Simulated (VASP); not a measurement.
VASP 6.6.1 run: LaP

INCAR

```
ISMEAR = -1
ISIF = 2
LCHARG = .FALSE.
LREAL = .FALSE.
GGA = PE
NBANDS = 9
NSW = 0
IBRION = -1
PREC = Accurate
SIGMA = 0.02
NELM = 63
LASPH = .FALSE.
EDIFF = 1E-7
ENCUT = 520
LWAVE = .FALSE.
```

KPOINTS

```
KPOINTS created by Atomic Simulation Environment
0
Monkhorst-Pack
8 8 8
0 0 0
```

POSCAR

```
La P
 1.0000000000000000
     0.0000000000000000    3.0374387733999999    3.1850582976999999
     3.0374387733999999    0.0000000000000000    3.1850582976999999
     3.0374387733999999    3.0374387733999999    0.0000000000000000
 La  P
   1   1
Cartesian
  0.0000000000000000  0.0000000000000000  0.0000000000000000
  3.0374387733999999  3.0374387733999999  3.1850582976999999
```

The recommended PBE PAW datasets give the neutral cell 16 valence electrons.

Command

```
mpirun -np 1 vasp_std
```

OSZICAR

```
N       E                     dE             d eps       ncg     rms          rms(c)
DAV:   1     0.143915881070E+03    0.14392E+03   -0.58516E+03  2592   0.223E+03
DAV:   2     0.111407305328E+01   -0.14280E+03   -0.14201E+03  4408   0.289E+02
DAV:   3    -0.127949566233E+02   -0.13909E+02   -0.13829E+02  3455   0.130E+02
DAV:   4    -0.136979109715E+02   -0.90295E+00   -0.89589E+00  4767   0.381E+01
DAV:   5    -0.137431859448E+02   -0.45275E-01   -0.45062E-01  3645   0.727E+00    0.402E+00
DAV:   6    -0.133676988905E+02    0.37549E+00   -0.17640E+00  4176   0.947E+00    0.277E+00
DAV:   7    -0.133719544882E+02   -0.42556E-02   -0.11261E-01  4571   0.361E+00    0.136E+00
DAV:   8    -0.133826658816E+02   -0.10711E-01   -0.34640E-02  3135   0.297E+00    0.277E-01
DAV:   9    -0.133832209934E+02   -0.55511E-03   -0.51796E-03  4880   0.154E+00    0.204E-01
DAV:  10    -0.133831902440E+02    0.30749E-04   -0.16609E-04  3372   0.183E-01    0.720E-02
DAV:  11    -0.133831958136E+02   -0.55697E-05   -0.13875E-04  4896   0.134E-01    0.213E-02
DAV:  12    -0.133831936632E+02    0.21504E-05   -0.14210E-05  3982   0.384E-02    0.478E-03
DAV:  13    -0.133831937400E+02   -0.76833E-07   -0.34487E-06  5023   0.192E-02    0.224E-03
DAV:  14    -0.133831936317E+02    0.10830E-06   -0.15592E-07  1818   0.646E-03    0.829E-04
DAV:  15    -0.133831936636E+02   -0.31843E-07   -0.57015E-08  1544   0.603E-03
   1 F= -.13383194E+02 E0= -.13383192E+02  d E =-.341566E-05
```

Standard output (part)

```
POSCAR found type information on POSCAR LaP
 POSCAR found :  2 types and       2 ions
 LDA part: xc-table for (Slater+PW92), standard interpolation
 POSCAR, INCAR and KPOINTS ok, starting setup
 WAVECAR not read
 entering main loop
```

From OUTCAR

```
k-points           NKPTS =    144   k-points in BZ     NKDIM =    144   number of bands    NBANDS=      9

   NELECT =      16.0000    total number of electrons

   dimension x,y,z NGX =    36 NGY =   36 NGZ =   32
   dimension x,y,z NGXF=    72 NGYF=   72 NGZF=   64

  energy-cutoff  :      520.00
  volume of cell :       58.77
      direct lattice vectors                 reciprocal lattice vectors
     0.000000000  3.037438773  3.185058298    -0.164612372  0.164612372  0.156982998
     3.037438773  0.000000000  3.185058298     0.164612372 -0.164612372  0.156982998
     3.037438773  3.037438773  0.000000000     0.164612372  0.164612372 -0.156982998

 k-points in reciprocal lattice and weights: KPOINTS created by Atomic Simulation Env
   0.06250000  0.06250000  0.06250000       0.004
   0.18750000  0.06250000  0.06250000       0.008
   0.31250000  0.06250000  0.06250000       0.008
   0.43750000  0.06250000  0.06250000       0.008
  -0.43750000  0.06250000  0.06250000       0.008
  -0.31250000  0.06250000  0.06250000       0.008
  -0.18750000  0.06250000  0.06250000       0.008
  -0.06250000  0.06250000  0.06250000       0.008
   ...

 E-fermi :   5.9755

 k-point     1 :       0.0625    0.0625    0.0625
  band No.  band energies     occupation
      1     -26.2022      2.00000
      2      -9.7510      2.00000
      3      -9.7335      2.00000
      4      -9.7247      2.00000
      5      -3.1440      2.00000
      6       5.6891      2.00000
      7       5.8007      1.99968
      8       5.8390      1.99783
      9       7.4479      0.00000

 k-point     2 :       0.1875    0.0625    0.0625
  band No.  band energies     occupation
      1     -26.1961      2.00000
      2      -9.8416      2.00000
      3      -9.7486      2.00000
      4      -9.7347      2.00000
      5      -2.9406      2.00000
      6       4.9339      2.00000
      7       5.2747      2.00000
      8       5.6142      2.00000
      9       7.5098      0.00000

 k-point     3 :       0.3125    0.0625    0.0625
  band No.  band energies     occupation
      1     -26.1839      2.00000
      2     -10.0258      2.00000
      3      -9.7708      2.00000
      4      -9.7461      2.00000
      5      -2.5225      2.00000
      6       3.9673      2.00000
      7       4.7093      2.00000
      8       4.9940      2.00000
      9       7.6985      0.00000

 k-point     4 :       0.4375    0.0625    0.0625
  band No.  band energies     occupation
      1     -26.1728      2.00000
      2     -10.1849      2.00000
      3      -9.7881      2.00000
      4      -9.7561      2.00000
      5      -2.1164      2.00000
      6       3.2392      2.00000
      7       4.3733      2.00000
      8       4.5109      2.00000
      9       8.0133      0.00000

 k-point     5 :      -0.4375    0.0625    0.0625
  band No.  band energies     occupation
      1     -26.1693      2.00000
      2     -10.2342      2.00000
      3      -9.7947      2.00000
      4      -9.7569      2.00000
      5      -1.9770      2.00000
      6       3.0234      2.00000
      7       4.3209      2.00000
      8       4.3340      2.00000
      9       8.1385      0.00000

 ...

  Total       -0.7646153     -0.7646153     -2.3450881      0.0000000      0.0000000      0.0000000
  in kB      -20.8444819    -20.8444819    -63.9303832      0.0000000      0.0000000      0.0000000
  external PRESSURE =     -35.2064490 kB  Pullay stress =       0.0000000 kB

 POSITION                                       TOTAL-FORCE (eV/Angst)
 -----------------------------------------------------------------------------------
      0.00000      0.00000      0.00000        -0.000000      0.000000     -0.000000
      3.03744      3.03744      3.18506         0.000000     -0.000000      0.000000
 -----------------------------------------------------------------------------------
    total drift:                                0.000000      0.000000      0.000000

  FREE ENERGIE OF THE ION-ELECTRON SYSTEM (eV)
  ---------------------------------------------------
  free  energy   TOTEN  =       -13.3831936636 eV

  energy  without entropy=      -13.3831902479  energy(sigma->0) =      -13.38319196
```

It converged. Results: gap between bands v and c on the k mesh 0.29 eV; least direct gap on the k mesh 0.50 eV; pressure -3.5 GPa. Band v is the last that the valence electrons fill when counted band by band, and c is the next.

The shifted mesh misses Γ, so a band edge there is missed.

On sound settings PBE gives a gap of -0.05 eV on its mesh and a pressure of -3.5 GPa for the intended cell.

The run took about 71 s on one core of a shared host (Intel Xeon Platinum 8488C) and held 0.27 GiB at most.
